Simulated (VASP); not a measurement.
# PdF4 (Fdd2) in VASP: single point with PBE

Aim: the single point of PdF4 with PBE.

Program: VASP 6.6.1. These are calculated values, not measurements. Logs are shortened: lines on timing, memory, paths and dates and some standing lists are left out, and cuts for length are marked.

**1. The structure**

The structure is orthorhombic, space group Fdd2 (No. 43). Conventional cell: a = 9.162 Å, b = 9.260 Å, c = 5.779 Å, α = 90.00°, β = 90.00°, γ = 90.00°. F (site symmetry 1) has 2 Pd at 1.89 to 1.98 Å as nearest neighbours. F (site symmetry 1) has 1 Pd at 1.93 Å as nearest neighbours. Pd (site symmetry 2) has 6 F at 1.89 to 1.98 Å as nearest neighbours.

**2. Single point, PBE**

Contents of INCAR:

```
PREC     = Accurate       # precision mode
ENCUT    = 520            # plane-wave cutoff, eV
EDIFF    = 1E-6           # SCF threshold, eV
ISMEAR   = -1             # smearing method
SIGMA    = 0.1            # smearing width, eV
LREAL    = False          # projectors in reciprocal space
LASPH    = True           # aspherical terms in the spheres
NELM     = 100            # most SCF steps
ALGO     = Fast           # electronic algorithm
ISIF     = 2              # what is computed and relaxed
LWAVE    = False          # write WAVECAR
LCHARG   = False          # write CHGCAR
GGA      = PE             # functional
NBANDS   = 49             # bands
```

Contents of KPOINTS:

```
regular mesh
0
Gamma
  6 6 6
```

Contents of POSCAR:

```
PdF4
1.0
    0.0000000000      4.5810630000      2.8894410000
    0.0000000000     -4.5810630000      2.8894410000
    4.6301460000      0.0000000000     -2.8894410000
F Pd
8 2
Direct
    0.2890000000      0.0250000000      0.3140000000
    0.7110000000      0.9750000000      0.6860000000
    0.7250000000      0.9610000000      0.1860000000
    0.7750000000      0.5390000000      0.8140000000
    0.7880000000      0.5060000000      0.3160000000
    0.1900000000      0.4720000000      0.6840000000
    0.2220000000      0.4400000000      0.1840000000
    0.2560000000      0.0380000000      0.8160000000
    0.9950000000      0.9950000000      0.0000000000
    0.7450000000      0.2450000000      0.5000000000
```

Potentials or basis: VASP PAW PBE potentials, release 64 (F, Pd).

Command:

```console
cat potpaw_PBE.64/F/POTCAR potpaw_PBE.64/Pd/POTCAR > POTCAR
mpirun -np 1 vasp_std > vasp.out
```

OUTCAR:

```text
PREC = Accurate
   ENCUT = 520
   EDIFF = 1E-6
   ISMEAR = -1
   LREAL = False
   LASPH = True
   NELM = 100
   ISIF = 2
   GGA = PE

 ion  position               nearest neighbor table
   1  0.289  0.025  0.314-   9 1.89  10 1.98
   2  0.711  0.975  0.686-   9 1.89  10 1.98
   3  0.725  0.961  0.186-  10 1.89   9 1.98
   4  0.775  0.539  0.814-  10 1.89   9 1.98
   5  0.788  0.506  0.316-  10 1.93
   6  0.190  0.472  0.684-  10 1.93
   7  0.222  0.440  0.184-   9 1.93
   8  0.256  0.038  0.816-   9 1.93
   9  0.995  0.995  0.000-   1 1.89   2 1.89   7 1.93   8 1.93   3 1.98   4 1.98
  10  0.745  0.245  0.500-   4 1.89   3 1.89   6 1.93   5 1.93   1 1.98   2 1.98

  LATTYP: Found a face centered orthorhombic cell.
 ALAT       =     5.7788820000
 B/A-ratio  =     1.5854495731
 C/A-ratio  =     1.6024365959

  Lattice vectors:

 A1 = (   4.6301460000,  -4.5810630000,   0.0000000000)
 A2 = (   4.6301460000,   0.0000000000,   2.8894410000)
 A3 = (   0.0000000000,  -4.5810630000,   2.8894410000)

Analysis of symmetry for initial positions (statically):
=====================================================================
 Subroutine PRICEL returns:
 Original cell was already a primitive cell.

 Routine SETGRP: Setting up the symmetry group for a
 face centered orthorhombic supercell.

 Subroutine GETGRP returns: Found  4 space group operations
 (whereof  2 operations were pure point group operations)
 out of a pool of  8 trial point group operations.

The static configuration has the point symmetry C_2 .
 The point group associated with its full space group is C_2v.

Analysis of symmetry for dynamics (positions and initial velocities):
=====================================================================
 Subroutine PRICEL returns:
 Original cell was already a primitive cell.

 Routine SETGRP: Setting up the symmetry group for a
 face centered orthorhombic supercell.

 Subroutine GETGRP returns: Found  4 space group operations
 (whereof  2 operations were pure point group operations)
 out of a pool of  8 trial point group operations.

The dynamic configuration has the point symmetry C_2 .
 The point group associated with its full space group is C_2v.

 Subroutine INISYM returns: Found  4 space group operations
 (whereof  2 operations are pure point group operations),
 and found     1 'primitive' translations

----------------------------------------------------------------------------------------

                                     Primitive cell

  volume of cell :     122.5758

  direct lattice vectors                    reciprocal lattice vectors
     0.000000000  4.581063000  2.889441000     0.107987955  0.109144974  0.173043852
     0.000000000 -4.581063000  2.889441000     0.107987955 -0.109144974  0.173043852
     4.630146000  0.000000000 -2.889441000     0.215975911  0.000000000  0.000000000

  length of vectors
     5.416180158  5.416180158  5.457757898     0.231340006  0.231340006  0.215975911

  position of ions in fractional coordinates (direct lattice)
     0.289000000  0.025000000  0.314000000
     0.711000000  0.975000000  0.686000000
     0.725000000  0.961000000  0.186000000
     0.775000000  0.539000000  0.814000000
     0.788000000  0.506000000  0.316000000
     0.190000000  0.472000000  0.684000000
     0.222000000  0.440000000  0.184000000
     0.256000000  0.038000000  0.816000000
     0.995000000  0.995000000  0.000000000
     0.745000000  0.245000000  0.500000000

  ion indices of the primitive-cell ions
   primitive index   ion index
                 1           1
                 2           2
                 3           3
                 4           4
                 5           5
                 6           6
                 7           7
                 8           8
                 9           9
                10          10

----------------------------------------------------------------------------------------

 KPOINTS: regular mesh

Automatic generation of k-mesh.
 Grid dimensions read from file:
 generate k-points for:    6    6    6

 Generating k-lattice:

  Cartesian coordinates                     Fractional coordinates (reciprocal lattice)
     0.017997993  0.018190829  0.028840642     0.166666667  0.000000000  0.000000000
     0.017997993 -0.018190829  0.028840642     0.000000000  0.166666667  0.000000000
     0.035995985  0.000000000  0.000000000     0.000000000  0.000000000  0.166666667

  Length of vectors
     0.038556668  0.038556668  0.035995985

  Shift w.r.t. Gamma in fractional coordinates (k-lattice)
     0.000000000  0.000000000  0.000000000

 Subroutine IBZKPT returns following result:
 ===========================================

 Found     46 irreducible k-points:

 Following reciprocal coordinates:
            Coordinates               Weight
  0.000000  0.000000  0.000000      1.000000
  0.166667  0.000000 -0.000000      8.000000
  0.333333  0.000000 -0.000000      8.000000
  0.500000 -0.000000  0.000000      4.000000
  0.166667  0.166667 -0.000000      4.000000
  0.333333  0.166667 -0.000000      8.000000
[... 16 lines left out ...]
  0.333333  0.333333  0.166667      2.000000
 -0.333333  0.333333  0.166667      4.000000
 [... further k-points ...]
   k-points           NKPTS =     46   k-points in BZ     NKDIM =     46   number of bands    NBANDS=     49
   number of dos      NEDOS =    301   number of ions     NIONS =     10
   total plane-waves  NPLWV =  67200
   dimension x,y,z NGX =    40 NGY =   40 NGZ =   42
   dimension x,y,z NGXF=    80 NGYF=   80 NGZF=   84
   ions per type =               8   2
   NGX,Y,Z   is equivalent  to a cutoff of  12.28, 12.28, 12.79 a.u.
   NGXF,Y,Z  is equivalent  to a cutoff of  24.56, 24.56, 25.59 a.u.
 SYSTEM =  unknown system
   PREC   = accura    normal or accurate (medium, high low for compatibility)
   ISTART =      0    job   : 0-new  1-cont  2-samecut
   ICHARG =      2    charge: 1-file 2-atom 10-const
   ISPIN  =      1    spin polarized calculation?
   LNONCOLLINEAR =      F non collinear calculations
   LSORBIT =      F    spin-orbit coupling
   LASPH  =      T    aspherical Exc in radial PAW
   ENCUT  =  520.0 eV  38.22 Ry    6.18 a.u.  10.07 10.07 10.15*2*pi/ulx,y,z
   NELM   =    100;   NELMIN=  2; NELMDL= -5     # of ELM steps
   EDIFF  = 0.1E-05   stopping-criterion for ELM
   LREAL  =      F    real-space projection
   EDIFFG = 0.1E-04   stopping-criterion for IOM
   NSW    =      0    number of steps for IOM
   IBRION =     -1    ionic relax: 0-MD 1-quasi-New 2-CG
   NFREE  =      0    steps in history (QN), initial steepest desc. (CG)
   ISIF   =      2    stress and relaxation
   ISYM   =      2    0-nonsym 1-usesym 2-fastsym
   POTIM  = 0.5000    time-step for ionic-motion
   TEBEG  =    0.0;   TEEND  =   0.0 temperature during run
   PSTRESS=    0.0 pullay stress
   NELECT =      76.0000    total number of electrons
   NUPDOWN=      -1.0000    fix difference up-down
   EMIN   =  10.00;   EMAX   =-10.00  energy-range for DOS
   EFERMI =   0.00;   METHOD = LEGACY
   ISMEAR =    -1;   SIGMA  =   0.10  broadening in eV -4-tet -1-fermi 0-gaus
   EFERMI_NEDOS =   21; number of points for ismear=-14 and -15
   IALGO  =     68    algorithm
   IMIX   =      4    mixing-type and parameters
     AMIX     =   0.40;   BMIX     =  1.00
     AMIX_MAG =   1.60;   BMIX_MAG =  1.00
  volume/ion in A,a.u.               =      12.26        82.72
  Fermi-wavevector in a.u.,A,eV,Ry     =   1.395975  2.638011 26.514317  1.948747
  Thomas-Fermi vector in A             =   2.519375
   LORBIT       =      0    0 simple, 1 ext, 2 COOP (PROOUT), +10 PAW based schemes
   GGA     = PE    functional components
   LHFCALC =     F    Hartree Fock is set to
   AEXX    =    0.0000 exact exchange contribution
   IVDW    =     0    specifies the selected vdW correction
   LEPSILON=     F    determine dielectric tensor
   LRPA    =     F    only Hartree local field effects (RPA)
 non-spin polarized calculation
 RMM-DIIS sequential band-by-band and
  energy-cutoff  :      520.00
  volume of cell :      122.58
 maximum number of plane-waves:      3338
   NGX = 21   NGY = 21   NGZ = 21

 number of electron      76.0000027 magnetization

 Free energy of the ion-electron system (eV)
  ---------------------------------------------------
  ext. energy  EPLUGINS =         0.00000000
  ---------------------------------------------------
  free energy    TOTEN  =       -35.98304949 eV

  energy without entropy =      -35.95628533  energy(sigma->0) =      -35.96966741

 E-fermi :   0.3351     XC(G=0):  -9.9495

 val. band max:       -0.0120724399   @ k =   0.0000   0.0000   0.0000
 cond. band min:       0.6707535259   @ k =   0.0000   0.0000   0.3333
 fundamental gap:      0.6828259658
 Fermi energy:         0.3351268928

 k-point     1 :       0.0000    0.0000    0.0000
  band No.  band energies     occupation
      1     -23.2755      2.00000
      2     -22.9163      2.00000
      3     -22.7524      2.00000
      4     -22.7351      2.00000
      5     -20.8522      2.00000
      6     -20.5619      2.00000
[... 41 lines left out ...]
     48      14.1674      0.00000
     49      14.9343      0.00000

 k-point     2 :       0.1667    0.0000   -0.0000
  band No.  band energies     occupation
      1     -23.2497      2.00000
      2     -22.9233      2.00000
      3     -22.7628      2.00000
      4     -22.7413      2.00000
      5     -20.8462      2.00000
      6     -20.5738      2.00000
[... 41 lines left out ...]
     48      13.9558      0.00000
     49      14.2360      0.00000

 k-point     3 :       0.3333    0.0000   -0.0000
  band No.  band energies     occupation
      1     -23.1900      2.00000
      2     -22.9448      2.00000
      3     -22.7899      2.00000
      4     -22.7459      2.00000
      5     -20.8320      2.00000
      6     -20.6110      2.00000
[... 1081 lines left out ...]
     48      14.5369      0.00000
     49      15.4804      0.00000

 k-point    24 :      -0.3333    0.3333    0.1667
  band No.  band energies     occupation
      1     -23.1453      2.00000
      2     -22.9703      2.00000
      3     -22.8023      2.00000
      4     -22.7543      2.00000
      5     -20.7917      2.00000
      6     -20.6672      2.00000
[... 41 lines left out ...]
     48      14.4840      0.00000
     49      14.9207      0.00000

 [... further k-points ...]

------------------------ aborting loop because EDIFF is reached ----------------------------------------

  FORCE on cell =-STRESS in cart. coord.  units (eV):
  Direction    XX          YY          ZZ          XY          YZ          ZX
  --------------------------------------------------------------------------------------
  -------------------------------------------------------------------------------------
  Total        7.6098836      5.6484380      0.2920884      0.0000000      0.0000000      0.0000000
  in kB       99.4681000     73.8302222      3.8178607      0.0000000      0.0000000      0.0000000
  external PRESSURE =      59.0387277 kB  Pullay stress =       0.0000000 kB

 VOLUME and BASIS-vectors are now :
 -----------------------------------------------------------------------------
  energy-cutoff  :      520.00
  volume of cell :      122.58
      direct lattice vectors                 reciprocal lattice vectors
     0.000000000  4.581063000  2.889441000     0.107987955  0.109144974  0.173043852
     0.000000000 -4.581063000  2.889441000     0.107987955 -0.109144974  0.173043852
     4.630146000  0.000000000 -2.889441000     0.215975911  0.000000000  0.000000000

 POSITION                                       TOTAL-FORCE (eV/Angst)
 -----------------------------------------------------------------------------------
      1.45387      1.20940      0.00000         0.877236      0.628099     -1.098102
      3.17628     -1.20940      2.88944        -0.877236     -0.628099     -1.098102
      0.86121     -1.08113      4.33416        -0.877236      0.628099     -1.098102
      3.76894      1.08113      1.44472         0.877236     -0.628099     -1.098102
      1.46313      1.29186      2.82587         0.403237      0.395734     -1.027752
      3.16702     -1.29186     -0.06357        -0.403237     -0.395734     -1.027752
      0.85195     -0.99867      1.38115        -0.403237      0.395734     -1.027752
      3.77820      0.99867     -1.50829         0.403237     -0.395734     -1.027752
      0.00000      0.00000      5.74999         0.000000      0.000000      4.251707
      2.31507      2.29053      1.41583         0.000000      0.000000      4.251707
 -----------------------------------------------------------------------------------
    total drift:                               -0.000004     -0.000000     -0.000687

  FREE ENERGIE OF THE ION-ELECTRON SYSTEM (eV)
  ---------------------------------------------------
  free  energy   TOTEN  =       -35.9830494918 eV

  energy  without entropy=      -35.9562853275  energy(sigma->0) =      -35.96966741
```

Wall time 4.7 min (1 thread of Intel Xeon Platinum 8488C (Sapphire Rapids), shared host); peak memory 0.37 GiB.

What came out:

- Free energy: -35.9830 eV
- Pressure: 5.9 GPa
- Largest force: 4.252 eV/Å
- Band gap on the k mesh: 0.68 eV, indirect (least direct gap 0.74 eV)

Forces in eV/Å, atoms in the order of the input:
```
F    0.877  0.628 -1.098
F   -0.877 -0.628 -1.098
F   -0.877  0.628 -1.098
F    0.877 -0.628 -1.098
F    0.403  0.396 -1.028
F   -0.403 -0.396 -1.028
F   -0.403  0.396 -1.028
F    0.403 -0.396 -1.028
Pd   0.000  0.000  4.252
Pd   0.000  0.000  4.252
```

Levels at points of the mesh, in eV from the valence-band top:
```tsv
k point	band 34	band 35	band 36	band 37	band 38	band 39	band 40	band 41	band 42	band 43
(0.00, 0.00, 0.00)	-0.68	-0.42	-0.39	-0.32	0.00	0.80	1.66	1.70	2.46	7.04
(0.50, 0.00, 0.00)	-0.73	-0.60	-0.54	-0.23	-0.10	0.80	1.28	1.54	2.40	9.32
(0.50, 0.50, 0.00)	-0.96	-0.40	-0.40	-0.12	-0.12	0.94	0.94	2.29	2.29	9.50
(0.00, 0.00, 0.50)	-0.96	-0.41	-0.41	-0.23	-0.23	0.89	0.89	2.25	2.25	9.47
(0.50, 0.50, 0.50)	-0.66	-0.49	-0.49	-0.47	-0.47	1.09	1.09	1.67	1.67	10.91
```

Caveat: forces of over 1 eV/Å show positions far from the minimum, so gaps and moduli don't describe the material at rest. A k mesh can miss the band edges.
